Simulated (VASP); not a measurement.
# TaTi3 (Pm-3m) in VASP: reference runs

How does TaTi3 come out in PBEsol? The cell is run as given and disturbed.

Everything below comes from runs of VASP 6.6.1. Logs are shortened: lines on timing, memory, paths and dates and some standing lists are left out, and cuts for length are marked.

### Step 1. The crystal as given

Symmetry: Pm-3m, No. 221, cubic system. The conventional cell has a = 4.133 Å, b = 4.133 Å, c = 4.133 Å, α = 90.00°, β = 90.00°, γ = 90.00°. Ta (site symmetry m-3m) has 12 Ti at 2.92 Å as nearest neighbours. Ti (site symmetry 4/mmm) has 4 Ta at 2.92 Å and 8 Ti at 2.92 Å as nearest neighbours.

The cell comes from a database or a generator and needn't be the stable form of this composition.

### Step 2. Single point, PBEsol

File INCAR:

```
PREC     = Accurate       # precision mode
ENCUT    = 520            # plane-wave cutoff, eV
EDIFF    = 1E-7           # SCF threshold, eV
ISMEAR   = -1             # smearing method
SIGMA    = 0.05           # smearing width, eV
LREAL    = F              # projectors in reciprocal space
LASPH    = T              # aspherical terms in the spheres
NELM     = 80             # most SCF steps
ALGO     = Normal         # electronic algorithm
ISIF     = 2              # what is computed and relaxed
LWAVE    = F              # write WAVECAR
LCHARG   = F              # write CHGCAR
GGA      = PS             # functional
NBANDS   = 32             # bands
```

File KPOINTS:

```
regular mesh
0
Gamma
  7 7 7
```

File POSCAR:

```
TaTi3
1.0
    4.1330540000      0.0000000000      0.0000000000
    0.0000000000      4.1330540000      0.0000000000
    0.0000000000      0.0000000000      4.1330540000
Ta Ti
1 3
Direct
    0.0000000000      0.0000000000      0.0000000000
    0.5000000000      0.5000000000      0.0000000000
    0.5000000000      0.0000000000      0.5000000000
    0.0000000000      0.5000000000      0.5000000000
```

Potentials or basis: VASP PAW PBE potentials, release 64 (Ta_pv, Ti_sv).

Command:

```
cat potpaw_PBE.64/Ta_pv/POTCAR potpaw_PBE.64/Ti_sv/POTCAR > POTCAR
mpirun -np 1 vasp_std > vasp.out
```

OUTCAR:

```text
PREC = Accurate
   ENCUT = 520
   EDIFF = 1E-7
   ISMEAR = -1
   LREAL = F
   LASPH = T
   NELM = 80
   ISIF = 2
   GGA = PS

 ion  position               nearest neighbor table
   1  0.000  0.000  0.000-   2 2.92   3 2.92   4 2.92   3 2.92   4 2.92   2 2.92   4 2.92   4 2.92
                             2 2.92   3 2.92   3 2.92   2 2.92
   2  0.500  0.500  0.000-   1 2.92   1 2.92   1 2.92   1 2.92
   3  0.500  0.000  0.500-   1 2.92   1 2.92   1 2.92   1 2.92
   4  0.000  0.500  0.500-   1 2.92   1 2.92   1 2.92   1 2.92

  LATTYP: Found a simple cubic cell.
 ALAT       =     4.1330540000

  Lattice vectors:

 A1 = (   4.1330540000,   0.0000000000,   0.0000000000)
 A2 = (   0.0000000000,   4.1330540000,   0.0000000000)
 A3 = (   0.0000000000,   0.0000000000,   4.1330540000)

Analysis of symmetry for initial positions (statically):
=====================================================================
 Subroutine PRICEL returns:
 Original cell was already a primitive cell.

 Routine SETGRP: Setting up the symmetry group for a
 simple cubic supercell.

 Subroutine GETGRP returns: Found 48 space group operations
 (whereof 48 operations were pure point group operations)
 out of a pool of 48 trial point group operations.

The static configuration has the point symmetry O_h .

Analysis of symmetry for dynamics (positions and initial velocities):
=====================================================================
 Subroutine PRICEL returns:
 Original cell was already a primitive cell.

 Routine SETGRP: Setting up the symmetry group for a
 simple cubic supercell.

 Subroutine GETGRP returns: Found 48 space group operations
 (whereof 48 operations were pure point group operations)
 out of a pool of 48 trial point group operations.

The dynamic configuration has the point symmetry O_h .

 Subroutine INISYM returns: Found 48 space group operations
 (whereof 48 operations are pure point group operations),
 and found     1 'primitive' translations

----------------------------------------------------------------------------------------

                                     Primitive cell

  volume of cell :      70.6014

  direct lattice vectors                    reciprocal lattice vectors
     4.133054000  0.000000000  0.000000000     0.241951835  0.000000000  0.000000000
     0.000000000  4.133054000  0.000000000     0.000000000  0.241951835  0.000000000
     0.000000000  0.000000000  4.133054000     0.000000000  0.000000000  0.241951835

  length of vectors
     4.133054000  4.133054000  4.133054000     0.241951835  0.241951835  0.241951835

  position of ions in fractional coordinates (direct lattice)
     0.000000000  0.000000000  0.000000000
     0.500000000  0.500000000  0.000000000
     0.500000000  0.000000000  0.500000000
     0.000000000  0.500000000  0.500000000

  ion indices of the primitive-cell ions
   primitive index   ion index
                 1           1
                 2           2
                 3           3
                 4           4

----------------------------------------------------------------------------------------

 KPOINTS: regular mesh

Automatic generation of k-mesh.
 Grid dimensions read from file:
 generate k-points for:    7    7    7

 Generating k-lattice:

  Cartesian coordinates                     Fractional coordinates (reciprocal lattice)
     0.034564548  0.000000000  0.000000000     0.142857143  0.000000000  0.000000000
     0.000000000  0.034564548  0.000000000     0.000000000  0.142857143  0.000000000
     0.000000000  0.000000000  0.034564548     0.000000000  0.000000000  0.142857143

  Length of vectors
     0.034564548  0.034564548  0.034564548

  Shift w.r.t. Gamma in fractional coordinates (k-lattice)
     0.000000000  0.000000000  0.000000000

 Subroutine IBZKPT returns following result:
 ===========================================

 Found     20 irreducible k-points:

 Following reciprocal coordinates:
            Coordinates               Weight
  0.000000  0.000000  0.000000      1.000000
  0.142857  0.000000  0.000000      6.000000
  0.285714  0.000000  0.000000      6.000000
  0.428571  0.000000  0.000000      6.000000
  0.142857  0.142857  0.000000     12.000000
  0.285714  0.142857  0.000000     24.000000
[... 12 lines left out ...]
  0.428571  0.428571  0.285714     24.000000
  0.428571  0.428571  0.428571      8.000000
   k-points           NKPTS =     20   k-points in BZ     NKDIM =     20   number of bands    NBANDS=     32
   number of dos      NEDOS =    301   number of ions     NIONS =      4
   total plane-waves  NPLWV =  32768
   dimension x,y,z NGX =    32 NGY =   32 NGZ =   32
   dimension x,y,z NGXF=    64 NGYF=   64 NGZF=   64
   ions per type =               1   3
   NGX,Y,Z   is equivalent  to a cutoff of  12.87, 12.87, 12.87 a.u.
   NGXF,Y,Z  is equivalent  to a cutoff of  25.74, 25.74, 25.74 a.u.
 SYSTEM =  unknown system
   PREC   = accura    normal or accurate (medium, high low for compatibility)
   ISTART =      0    job   : 0-new  1-cont  2-samecut
   ICHARG =      2    charge: 1-file 2-atom 10-const
   ISPIN  =      1    spin polarized calculation?
   LNONCOLLINEAR =      F non collinear calculations
   LSORBIT =      F    spin-orbit coupling
   LASPH  =      T    aspherical Exc in radial PAW
   ENCUT  =  520.0 eV  38.22 Ry    6.18 a.u.   7.68  7.68  7.68*2*pi/ulx,y,z
   NELM   =     80;   NELMIN=  2; NELMDL= -5     # of ELM steps
   EDIFF  = 0.1E-06   stopping-criterion for ELM
   LREAL  =      F    real-space projection
   EDIFFG = 0.1E-05   stopping-criterion for IOM
   NSW    =      0    number of steps for IOM
   IBRION =     -1    ionic relax: 0-MD 1-quasi-New 2-CG
   NFREE  =      0    steps in history (QN), initial steepest desc. (CG)
   ISIF   =      2    stress and relaxation
   ISYM   =      2    0-nonsym 1-usesym 2-fastsym
   POTIM  = 0.5000    time-step for ionic-motion
   TEBEG  =    0.0;   TEEND  =   0.0 temperature during run
   PSTRESS=    0.0 pullay stress
   NELECT =      47.0000    total number of electrons
   NUPDOWN=      -1.0000    fix difference up-down
   EMIN   =  10.00;   EMAX   =-10.00  energy-range for DOS
   EFERMI =   0.00;   METHOD = LEGACY
   ISMEAR =    -1;   SIGMA  =   0.05  broadening in eV -4-tet -1-fermi 0-gaus
   EFERMI_NEDOS =   21; number of points for ismear=-14 and -15
   IALGO  =     38    algorithm
   IMIX   =      4    mixing-type and parameters
     AMIX     =   0.40;   BMIX     =  1.00
     AMIX_MAG =   1.60;   BMIX_MAG =  1.00
  volume/ion in A,a.u.               =      17.65       119.11
  Fermi-wavevector in a.u.,A,eV,Ry     =   1.429452  2.701273 27.801250  2.043334
  Thomas-Fermi vector in A             =   2.549404
   LORBIT       =      0    0 simple, 1 ext, 2 COOP (PROOUT), +10 PAW based schemes
   GGA     = PS    functional components
   LHFCALC =     F    Hartree Fock is set to
   AEXX    =    0.0000 exact exchange contribution
   IVDW    =     0    specifies the selected vdW correction
   LEPSILON=     F    determine dielectric tensor
   LRPA    =     F    only Hartree local field effects (RPA)
 non-spin polarized calculation
  energy-cutoff  :      520.00
  volume of cell :       70.60
 maximum number of plane-waves:      1935
 NGX is ok and might be reduce to    32
   NGX = 15   NGY = 15   NGZ = 15

 number of electron      47.0000006 magnetization

 Free energy of the ion-electron system (eV)
  ---------------------------------------------------
  ext. energy  EPLUGINS =         0.00000000
  ---------------------------------------------------
  free energy    TOTEN  =       -37.16845028 eV

  energy without entropy =      -37.11322900  energy(sigma->0) =      -37.14083964

 E-fermi :   7.4026     XC(G=0): -11.8980

 val. band max:        7.3911199739   @ k =   0.2857   0.1429   0.1429
 cond. band min:       7.4180424911   @ k =   0.2857   0.2857   0.0000
 fundamental gap:      0.0269225172
 Fermi energy:         7.4025550145

 k-point     1 :       0.0000    0.0000    0.0000
  band No.  band energies     occupation
      1     -49.0856      2.00000
      2     -48.9693      2.00000
      3     -48.9693      2.00000
      4     -26.6175      2.00000
      5     -26.6175      2.00000
      6     -26.6175      2.00000
[... 24 lines left out ...]
     31      10.8699      0.00000
     32      11.1751      0.00000

 k-point     2 :       0.1429    0.0000    0.0000
  band No.  band energies     occupation
      1     -49.0805      2.00000
      2     -48.9744      2.00000
      3     -48.9692      2.00000
      4     -26.6100      2.00000
      5     -26.6100      2.00000
      6     -26.6071      2.00000
[... 24 lines left out ...]
     31      10.6829      0.00000
     32      11.2903      0.00000

 k-point     3 :       0.2857    0.0000    0.0000
  band No.  band energies     occupation
      1     -49.0668      2.00000
      2     -48.9881      2.00000
      3     -48.9691      2.00000
      4     -26.5928      2.00000
      5     -26.5928      2.00000
      6     -26.5831      2.00000
[... 24 lines left out ...]
     31      10.2082      0.00000
     32      10.6537      0.00000

 k-point     4 :       0.4286    0.0000    0.0000
  band No.  band energies     occupation
      1     -49.0506      2.00000
      2     -49.0045      2.00000
      3     -48.9689      2.00000
      4     -26.5786      2.00000
      5     -26.5786      2.00000
      6     -26.5631      2.00000
[... 514 lines left out ...]
     31       8.8110      0.00000
     32      10.5500      0.00000

 k-point    19 :       0.4286    0.4286    0.2857
  band No.  band energies     occupation
      1     -49.0162      2.00000
      2     -49.0055      2.00000
      3     -49.0007      2.00000
      4     -26.6438      2.00000
      5     -26.6433      2.00000
      6     -26.6139      2.00000
[... 24 lines left out ...]
     31       8.4542      0.00000
     32      10.5870      0.00000

 k-point    20 :       0.4286    0.4286    0.4286
  band No.  band energies     occupation
      1     -49.0112      2.00000
      2     -49.0054      2.00000
      3     -49.0054      2.00000
      4     -26.6625      2.00000
      5     -26.6625      2.00000
      6     -26.6511      2.00000
[... 24 lines left out ...]
     31       8.1904      0.00000
     32      10.8998      0.00000

------------------------ aborting loop because EDIFF is reached ----------------------------------------

  FORCE on cell =-STRESS in cart. coord.  units (eV):
  Direction    XX          YY          ZZ          XY          YZ          ZX
  --------------------------------------------------------------------------------------
  -------------------------------------------------------------------------------------
  Total       -2.2177975     -2.2177975     -2.2177975      0.0000000     -0.0000000      0.0000000
  in kB      -50.3291087    -50.3291087    -50.3291087      0.0000000     -0.0000000      0.0000000
  external PRESSURE =     -50.3291087 kB  Pullay stress =       0.0000000 kB

 VOLUME and BASIS-vectors are now :
 -----------------------------------------------------------------------------
  energy-cutoff  :      520.00
  volume of cell :       70.60
      direct lattice vectors                 reciprocal lattice vectors
     4.133054000  0.000000000  0.000000000     0.241951835  0.000000000  0.000000000
     0.000000000  4.133054000  0.000000000     0.000000000  0.241951835  0.000000000
     0.000000000  0.000000000  4.133054000     0.000000000  0.000000000  0.241951835

 POSITION                                       TOTAL-FORCE (eV/Angst)
 -----------------------------------------------------------------------------------
      0.00000      0.00000      0.00000         0.000000      0.000000      0.000000
      2.06653      2.06653      0.00000         0.000000      0.000000      0.000000
      2.06653      0.00000      2.06653         0.000000      0.000000      0.000000
      0.00000      2.06653      2.06653         0.000000      0.000000      0.000000
 -----------------------------------------------------------------------------------
    total drift:                                0.000000     -0.000000     -0.000000

  FREE ENERGIE OF THE ION-ELECTRON SYSTEM (eV)
  ---------------------------------------------------
  free  energy   TOTEN  =       -37.1684502837 eV

  energy  without entropy=      -37.1132290037  energy(sigma->0) =      -37.14083964
```

Run time: 44 s. Hardware: 1 thread of Intel Xeon Platinum 8488C (Sapphire Rapids), shared host; peak memory 0.19 GiB.

What came out:

| Quantity | Value |
| --- | --- |
| Free energy | -37.1685 eV |
| Pressure | -5.0 GPa |
| Band gap on the k mesh | none (metal or under the smearing width) |

Caveat: the PAW data sets were made with another functional, which shifts forces and pressure a little. The run has no spin-orbit coupling, so splittings on Ta are missing.

[end of part 1 of 2]
